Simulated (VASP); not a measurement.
# Pb7F16 (a cell with a defect) in VASP: single point with HSE06

Aim: the single point of Pb7F16 (a cell with a defect) with HSE06.

Program: VASP 6.6.1. These are calculated values, not measurements. Logs are shortened: lines on timing, memory, paths and dates and some standing lists are left out, and cuts for length are marked.

## 1. The cell of the first run

The cell holds a defect, 23 atoms: a = 8.485 Å, b = 8.485 Å, c = 8.485 Å, α = 60.00°, β = 60.00°, γ = 60.00°.

## 2. Single point, HSE06

Input file POSCAR:

```
Pb7F16
1.0
    0.0000000000      5.9997098620      5.9997098620
    5.9997098620      0.0000000000      5.9997098620
    5.9997098620      5.9997098620      0.0000000000
Pb F
7 16
Direct
    0.0005180027     -0.0000083933     -0.0013050079
    0.0012857462     -0.0009244757      0.4992477464
    0.0007976087      0.4995778615     -0.0005883807
    0.0016432790      0.4996881377      0.4983777037
    0.5001673434     -0.0001659193     -0.0002005995
    0.5014631765      0.0000825416      0.4992089566
    0.5011781672      0.5002158290     -0.0018011772
    0.3634629832      0.3635241309      0.3612263632
    0.1223088879      0.1215322703      0.1207040784
    0.3631700865      0.3624350442      0.9101274754
    0.1223439649      0.1218838257      0.6337518865
    0.3629885388      0.9110986973      0.3617815483
    0.1221460222      0.6348744539      0.1203856779
    0.3652191238      0.8781400868      0.8774033530
    0.0906334126      0.6371599272      0.6348829106
    0.9123265225      0.3631912975      0.3610913638
    0.6352906426      0.1214778523      0.1206901491
    0.8790762638      0.3650071549      0.8769872459
    0.6369731292      0.0884675449      0.6361475734
    0.8790748632      0.8786058480      0.3638969886
    0.6372001870      0.6365016457      0.0876398477
    0.8788097641      0.8781588320      0.8771857036
    0.6378509019      0.6378508828      0.6355450629
```

Input file INCAR.step1:

```
SYSTEM = Pb7F16
  PREC = Accurate
  ENCUT = 520
  EDIFF = 1E-5
  ISMEAR = -1
  SIGMA = 0.01
  LREAL = Auto
  LASPH = .True.
  NELM = 80
  ALGO = Normal
  ISIF = 2
  LWAVE = .True.
  LCHARG = .False.
  GGA = PE
  NELECT = 212.0
  NBANDS = 122
  LUSENCCL = .False.
```

Input file INCAR.step2:

```
SYSTEM = Pb7F16
  PREC = Accurate
  ENCUT = 520
  EDIFF = 1E-6
  ISMEAR = -1
  SIGMA = 0.01
  LREAL = Auto
  LASPH = .True.
  NELM = 80
  ALGO = Normal
  ISIF = 2
  LWAVE = .False.
  LCHARG = .False.
  GGA = PE
  LHFCALC = .True.
  HFSCREEN = 0.2079
  PRECFOCK = Fast
  ISTART = 1
  NELECT = 212.0
  NBANDS = 122
  LUSENCCL = .False.
```

Input file KPOINTS:

```
regular mesh
0
Gamma
  1 1 1
  0 0 0
```

Potentials or basis: VASP PAW PBE potentials, release 64 (Pb_d, F).

Launch:

```bash
$ cat potpaw_PBE.64/Pb_d/POTCAR potpaw_PBE.64/F/POTCAR > POTCAR
$ cp INCAR.step1 INCAR
$ mpirun -np 1 vasp_gam > vasp.out
$ cp INCAR.step2 INCAR
$ mpirun -np 1 vasp_gam > vasp.out
```

OUTCAR:

```text
SYSTEM = Pb7F16
   PREC = Accurate
   ENCUT = 520
   EDIFF = 1E-6
   ISMEAR = -1
   LREAL = Auto
   LASPH = .True.
   NELM = 80
   ISIF = 2
   GGA = PE
   LHFCALC = .True.
   HFSCREEN = 0.2079
   PRECFOCK = Fast
   ISTART = 1
   NELECT = 212.0

 ion  position               nearest neighbor table
   1  0.001  1.000  0.999-  14 2.53  11 2.53  18 2.53  22 2.53  13 2.53  20 2.53  17 2.53   9 2.53

   2  0.001  0.999  0.499-  12 2.52  15 2.52  16 2.53  19 2.53  22 2.62  20 2.62  11 2.62   9 2.62

   3  0.001  0.500  0.999-  16 2.52  10 2.52  21 2.53  15 2.54  13 2.62   9 2.62  22 2.62  18 2.62

   4  0.002  0.500  0.498-   8 2.52  15 2.53  16 2.53  23 2.53  11 2.62  13 2.62  18 2.62  20 2.63

   5  0.500  1.000  1.000-  12 2.52  10 2.52  21 2.53  19 2.53  17 2.62   9 2.62  22 2.62  14 2.63

   6  0.501  0.000  0.499-  19 2.51  23 2.52   8 2.53  12 2.54  20 2.62  14 2.62  17 2.62  11 2.63

   7  0.501  0.500  0.998-  21 2.52  23 2.52   8 2.53  10 2.53  18 2.62  14 2.62  17 2.62  13 2.63

   8  0.363  0.364  0.361-   4 2.52   7 2.53   6 2.53
   9  0.122  0.122  0.121-   1 2.53   5 2.62   3 2.62   2 2.62
  10  0.363  0.362  0.910-   3 2.52   5 2.52   7 2.53
  11  0.122  0.122  0.634-   1 2.53   4 2.62   2 2.62   6 2.63
  12  0.363  0.911  0.362-   2 2.52   5 2.52   6 2.54
  13  0.122  0.635  0.120-   1 2.53   3 2.62   4 2.62   7 2.63
  14  0.365  0.878  0.877-   1 2.53   7 2.62   6 2.62   5 2.63
  15  0.091  0.637  0.635-   2 2.52   4 2.53   3 2.54
  16  0.912  0.363  0.361-   3 2.52   4 2.53   2 2.53
  17  0.635  0.121  0.121-   1 2.53   5 2.62   6 2.62   7 2.62
  18  0.879  0.365  0.877-   1 2.53   7 2.62   4 2.62   3 2.62
  19  0.637  0.088  0.636-   6 2.51   5 2.53   2 2.53
  20  0.879  0.879  0.364-   1 2.53   6 2.62   2 2.62   4 2.63
  21  0.637  0.637  0.088-   7 2.52   5 2.53   3 2.53
  22  0.879  0.878  0.877-   1 2.53   2 2.62   3 2.62   5 2.62
  23  0.638  0.638  0.636-   6 2.52   7 2.52   4 2.53

  LATTYP: Found a face centered cubic cell.
 ALAT       =    11.9994197240

  Lattice vectors:

 A1 = (   0.0000000000,   5.9997098620,   5.9997098620)
 A2 = (   5.9997098620,   0.0000000000,   5.9997098620)
 A3 = (   5.9997098620,   5.9997098620,   0.0000000000)

Analysis of symmetry for initial positions (statically):
=====================================================================
 Subroutine PRICEL returns:
 Original cell was already a primitive cell.

 Routine SETGRP: Setting up the symmetry group for a
 face centered cubic supercell.

 Subroutine GETGRP returns: Found  1 space group operations
 (whereof  1 operations were pure point group operations)
 out of a pool of 48 trial point group operations.

The static configuration has the point symmetry C_1 .

Analysis of symmetry for dynamics (positions and initial velocities):
=====================================================================
 Subroutine PRICEL returns:
 Original cell was already a primitive cell.

 Routine SETGRP: Setting up the symmetry group for a
 face centered cubic supercell.

 Subroutine GETGRP returns: Found  1 space group operations
 (whereof  1 operations were pure point group operations)
 out of a pool of 48 trial point group operations.

The dynamic configuration has the point symmetry C_1 .

 Subroutine INISYM returns: Found  1 space group operations
 (whereof  1 operations are pure point group operations),
 and found     1 'primitive' translations

----------------------------------------------------------------------------------------

                                     Primitive cell

  volume of cell :     431.9373

  direct lattice vectors                    reciprocal lattice vectors
     0.000000000  5.999709862  5.999709862    -0.083337363  0.083337363  0.083337363
     5.999709862  0.000000000  5.999709862     0.083337363 -0.083337363  0.083337363
     5.999709862  5.999709862  0.000000000     0.083337363  0.083337363 -0.083337363

  length of vectors
     8.484871057  8.484871057  8.484871057     0.144344547  0.144344547  0.144344547

  position of ions in fractional coordinates (direct lattice)
     0.000518003  0.999991607  0.998694992
     0.001285746  0.999075524  0.499247746
     0.000797609  0.499577862  0.999411619
     0.001643279  0.499688138  0.498377704
     0.500167343  0.999834081  0.999799401
     0.501463177  0.000082542  0.499208957
[... 15 lines left out ...]
     0.878809764  0.878158832  0.877185704
     0.637850902  0.637850883  0.635545063

  ion indices of the primitive-cell ions
   primitive index   ion index
                 1           1
                 2           2
                 3           3
                 4           4
                 5           5
                 6           6
[... 15 lines left out ...]
                22          22
                23          23

----------------------------------------------------------------------------------------

 KPOINTS: regular mesh

Automatic generation of k-mesh.
 Grid dimensions read from file:
 generate k-points for:    1    1    1

 Generating k-lattice:

  Cartesian coordinates                     Fractional coordinates (reciprocal lattice)
    -0.083337363  0.083337363  0.083337363     1.000000000  0.000000000  0.000000000
     0.083337363 -0.083337363  0.083337363     0.000000000  1.000000000  0.000000000
     0.083337363  0.083337363 -0.083337363     0.000000000  0.000000000  1.000000000

  Length of vectors
     0.144344547  0.144344547  0.144344547

  Shift w.r.t. Gamma in fractional coordinates (k-lattice)
     0.000000000  0.000000000  0.000000000

 Subroutine IBZKPT returns following result:
 ===========================================

 Found      1 irreducible k-points:

 Following reciprocal coordinates:
            Coordinates               Weight
  0.000000  0.000000  0.000000      1.000000
   k-points           NKPTS =      1   k-points in BZ     NKDIM =      1   number of bands    NBANDS=    122
   number of dos      NEDOS =    301   number of ions     NIONS =     23
   total plane-waves  NPLWV = 262144
   dimension x,y,z NGX =    64 NGY =   64 NGZ =   64
   dimension x,y,z NGXF=   128 NGYF=  128 NGZF=  128
   ions per type =               7  16
   NGX,Y,Z   is equivalent  to a cutoff of  12.54, 12.54, 12.54 a.u.
   NGXF,Y,Z  is equivalent  to a cutoff of  25.08, 25.08, 25.08 a.u.
 SYSTEM =  Pb7F16
   PREC   = accura    normal or accurate (medium, high low for compatibility)
   ISTART =      1    job   : 0-new  1-cont  2-samecut
   ICHARG =      0    charge: 1-file 2-atom 10-const
   ISPIN  =      1    spin polarized calculation?
   LNONCOLLINEAR =      F non collinear calculations
   LSORBIT =      F    spin-orbit coupling
   LASPH  =      T    aspherical Exc in radial PAW
   ENCUT  =  520.0 eV  38.22 Ry    6.18 a.u.  15.78 15.78 15.78*2*pi/ulx,y,z
   NELM   =     80;   NELMIN=  2; NELMDL=  0     # of ELM steps
   EDIFF  = 0.1E-05   stopping-criterion for ELM
   LREAL  =      T    real-space projection
   EDIFFG = 0.1E-04   stopping-criterion for IOM
   NSW    =      0    number of steps for IOM
   IBRION =     -1    ionic relax: 0-MD 1-quasi-New 2-CG
   NFREE  =      0    steps in history (QN), initial steepest desc. (CG)
   ISIF   =      2    stress and relaxation
   ISYM   =      3    0-nonsym 1-usesym 2-fastsym
   POTIM  = 0.5000    time-step for ionic-motion
   TEBEG  =    0.0;   TEEND  =   0.0 temperature during run
   PSTRESS=    0.0 pullay stress
   NELECT =     212.0000    total number of electrons
   NUPDOWN=      -1.0000    fix difference up-down
   EMIN   =  10.00;   EMAX   =-10.00  energy-range for DOS
   EFERMI =   0.00;   METHOD = LEGACY
   ISMEAR =    -1;   SIGMA  =   0.01  broadening in eV -4-tet -1-fermi 0-gaus
   EFERMI_NEDOS =   21; number of points for ismear=-14 and -15
   IALGO  =     38    algorithm
   IMIX   =      1    mixing-type and parameters
     AMIX     =   0.40;   BMIX     =  1.00
     AMIX_MAG =   1.60;   BMIX_MAG =  1.00
  volume/ion in A,a.u.               =      18.78       126.73
  Fermi-wavevector in a.u.,A,eV,Ry     =   1.291358  2.440312 22.689137  1.667605
  Thomas-Fermi vector in A             =   2.423133
   LORBIT       =      0    0 simple, 1 ext, 2 COOP (PROOUT), +10 PAW based schemes
   GGA     = PE    functional components
   LHFCALC =     T    Hartree Fock is set to
   PRECFOCK=fast      Normal, Fast or Accurate (Low or Medium for compatibility)
   ENCUT4O =  -1.0   cutoff for four orbital integrals eV
   NKREDX  =     1    reduce k-point grid by
   NKREDY  =     1    reduce k-point grid by
   NKREDZ  =     1    reduce k-point grid by
   AEXX    =    0.2500 exact exchange contribution
   HFSCREEN=    0.2079 screening length (either q_TF or 0.3 A-1)
   HFSCREENC=   0.2079 screening length for correlation (either q_TF or 0.3 A-1)
   ENCUTFOCK=  -1.0 apply spherical cutoff to Coloumb kernel
   IVDW    =     0    specifies the selected vdW correction
   LEPSILON=     F    determine dielectric tensor
   LRPA    =     F    only Hartree local field effects (RPA)
 non-spin polarized calculation
  energy-cutoff  :      520.00
  volume of cell :      431.94
 maximum number of plane-waves:      5788
 NGX is ok and might be reduce to    64
  NGX = 32; NGY = 32; NGZ = 32

 number of electron     211.9999943 magnetization

 Free energy of the ion-electron system (eV)
  ---------------------------------------------------
  ext. energy  EPLUGINS =         0.00000000
  ---------------------------------------------------
  free energy    TOTEN  =      -131.29380769 eV

  energy without entropy =     -131.29380769  energy(sigma->0) =     -131.29380769

 E-fermi :   0.1264     XC(G=0):  -7.2911

 val. band max:       -0.2061828860   @ k =   0.0000   0.0000   0.0000
 cond. band min:       5.6599642069   @ k =   0.0000   0.0000   0.0000
 fundamental gap:      5.8661470929
 Fermi energy:         0.1263770825

 k-point     1 :       0.0000    0.0000    0.0000
  band No.  band energies     occupation
      1     -23.5263      2.00000
      2     -23.3093      2.00000
      3     -23.3090      2.00000
      4     -23.3087      2.00000
      5     -23.2654      2.00000
      6     -23.2649      2.00000
[... 110 lines left out ...]
    117       8.4615      0.00000
    118       8.4651      0.00000
 [bands above 118 left out]

------------------------ aborting loop because EDIFF is reached ----------------------------------------

  FORCE on cell =-STRESS in cart. coord.  units (eV):
  Direction    XX          YY          ZZ          XY          YZ          ZX
  --------------------------------------------------------------------------------------
  -------------------------------------------------------------------------------------
  Total       12.0401947     12.0647316     12.0565424      0.0196158      0.0309713      0.0101539
  in kB       44.6604764     44.7514903     44.7211144      0.0727605      0.1148812      0.0376636
  external PRESSURE =      44.7110270 kB  Pullay stress =       0.0000000 kB

 VOLUME and BASIS-vectors are now :
 -----------------------------------------------------------------------------
  energy-cutoff  :      520.00
  volume of cell :      431.94
      direct lattice vectors                 reciprocal lattice vectors
     0.000000000  5.999709862  5.999709862    -0.083337363  0.083337363  0.083337363
     5.999709862  0.000000000  5.999709862     0.083337363 -0.083337363  0.083337363
     5.999709862  5.999709862  0.000000000     0.083337363  0.083337363 -0.083337363

 POSITION                                       TOTAL-FORCE (eV/Angst)
 -----------------------------------------------------------------------------------
     11.99154      5.99499      6.00277         0.003595      0.005467      0.003489
      8.98950      3.00306      6.00188        -0.001482     -0.002135      0.003444
      8.99350      6.00097      3.00211         0.005284      0.001113     -0.002854
      5.98811      2.99998      3.00784        -0.002034      0.001837     -0.004507
     11.99722      8.99937      8.99957         0.004988     -0.003827      0.003146
      2.99560      6.00374      3.00913        -0.001624     -0.000816     -0.007961
[... 15 lines left out ...]
     10.53156     10.53546     10.54130         0.002744      0.008684      0.006910
      7.64001      7.64001      7.65384         0.044846      0.046676      0.044362
 -----------------------------------------------------------------------------------
    total drift:                                0.042770     -0.001196     -0.024966

  FREE ENERGIE OF THE ION-ELECTRON SYSTEM (eV)
  ---------------------------------------------------
  free  energy   TOTEN  =      -131.2938076862 eV

  energy  without entropy=     -131.2938076862  energy(sigma->0) =     -131.29380769
```

Wall time 3.3 min (1 × NVIDIA H100 80GB with 1 thread of AMD EPYC 7R13 (Zen 3), shared host); peak memory 1.4 GiB.

Results:

```
Free energy   : -131.2938 eV
Largest force : 0.087 eV/Å
```

Forces in eV/Å, atoms in the order of the input:
```
Pb   0.004  0.005  0.003
Pb  -0.001 -0.002  0.003
Pb   0.005  0.001 -0.003
Pb  -0.002  0.002 -0.005
Pb   0.005 -0.004  0.003
Pb  -0.002 -0.001 -0.008
Pb   0.007  0.001 -0.001
F   -0.046 -0.043 -0.046
F   -0.008 -0.010 -0.007
F    0.047  0.045 -0.046
F    0.005  0.004 -0.005
F    0.046 -0.045  0.044
F    0.007 -0.005  0.008
F    0.000 -0.004 -0.004
F    0.051 -0.051 -0.049
F   -0.046  0.045  0.048
F   -0.009  0.007  0.009
F   -0.006  0.004 -0.007
F   -0.050  0.045 -0.044
F   -0.008 -0.007  0.004
F   -0.046 -0.043  0.049
F    0.003  0.009  0.007
F    0.045  0.047  0.044
```

Levels at points of the mesh, in eV from the Fermi level:
| k point | band 103 | band 104 | band 105 | band 106 | band 107 | band 108 | band 109 | band 110 |
| --- | --- | --- | --- | --- | --- | --- | --- | --- |
| (0.00, 0.00, 0.00) | -0.47 | -0.43 | -0.33 | -0.33 | 5.53 | 5.53 | 5.53 | 6.10 |

Caveat: the k points lie up to 0.91 Å⁻¹ apart; the cell carries a net charge on a neutralising background, which shifts energy and pressure; the cell is charged against a uniform background, so pressure and absolute levels hang on convention; the PAW data sets were made with another functional, which shifts forces and pressure a little; spin-orbit coupling is left out, which moves the levels of the heavy elements.
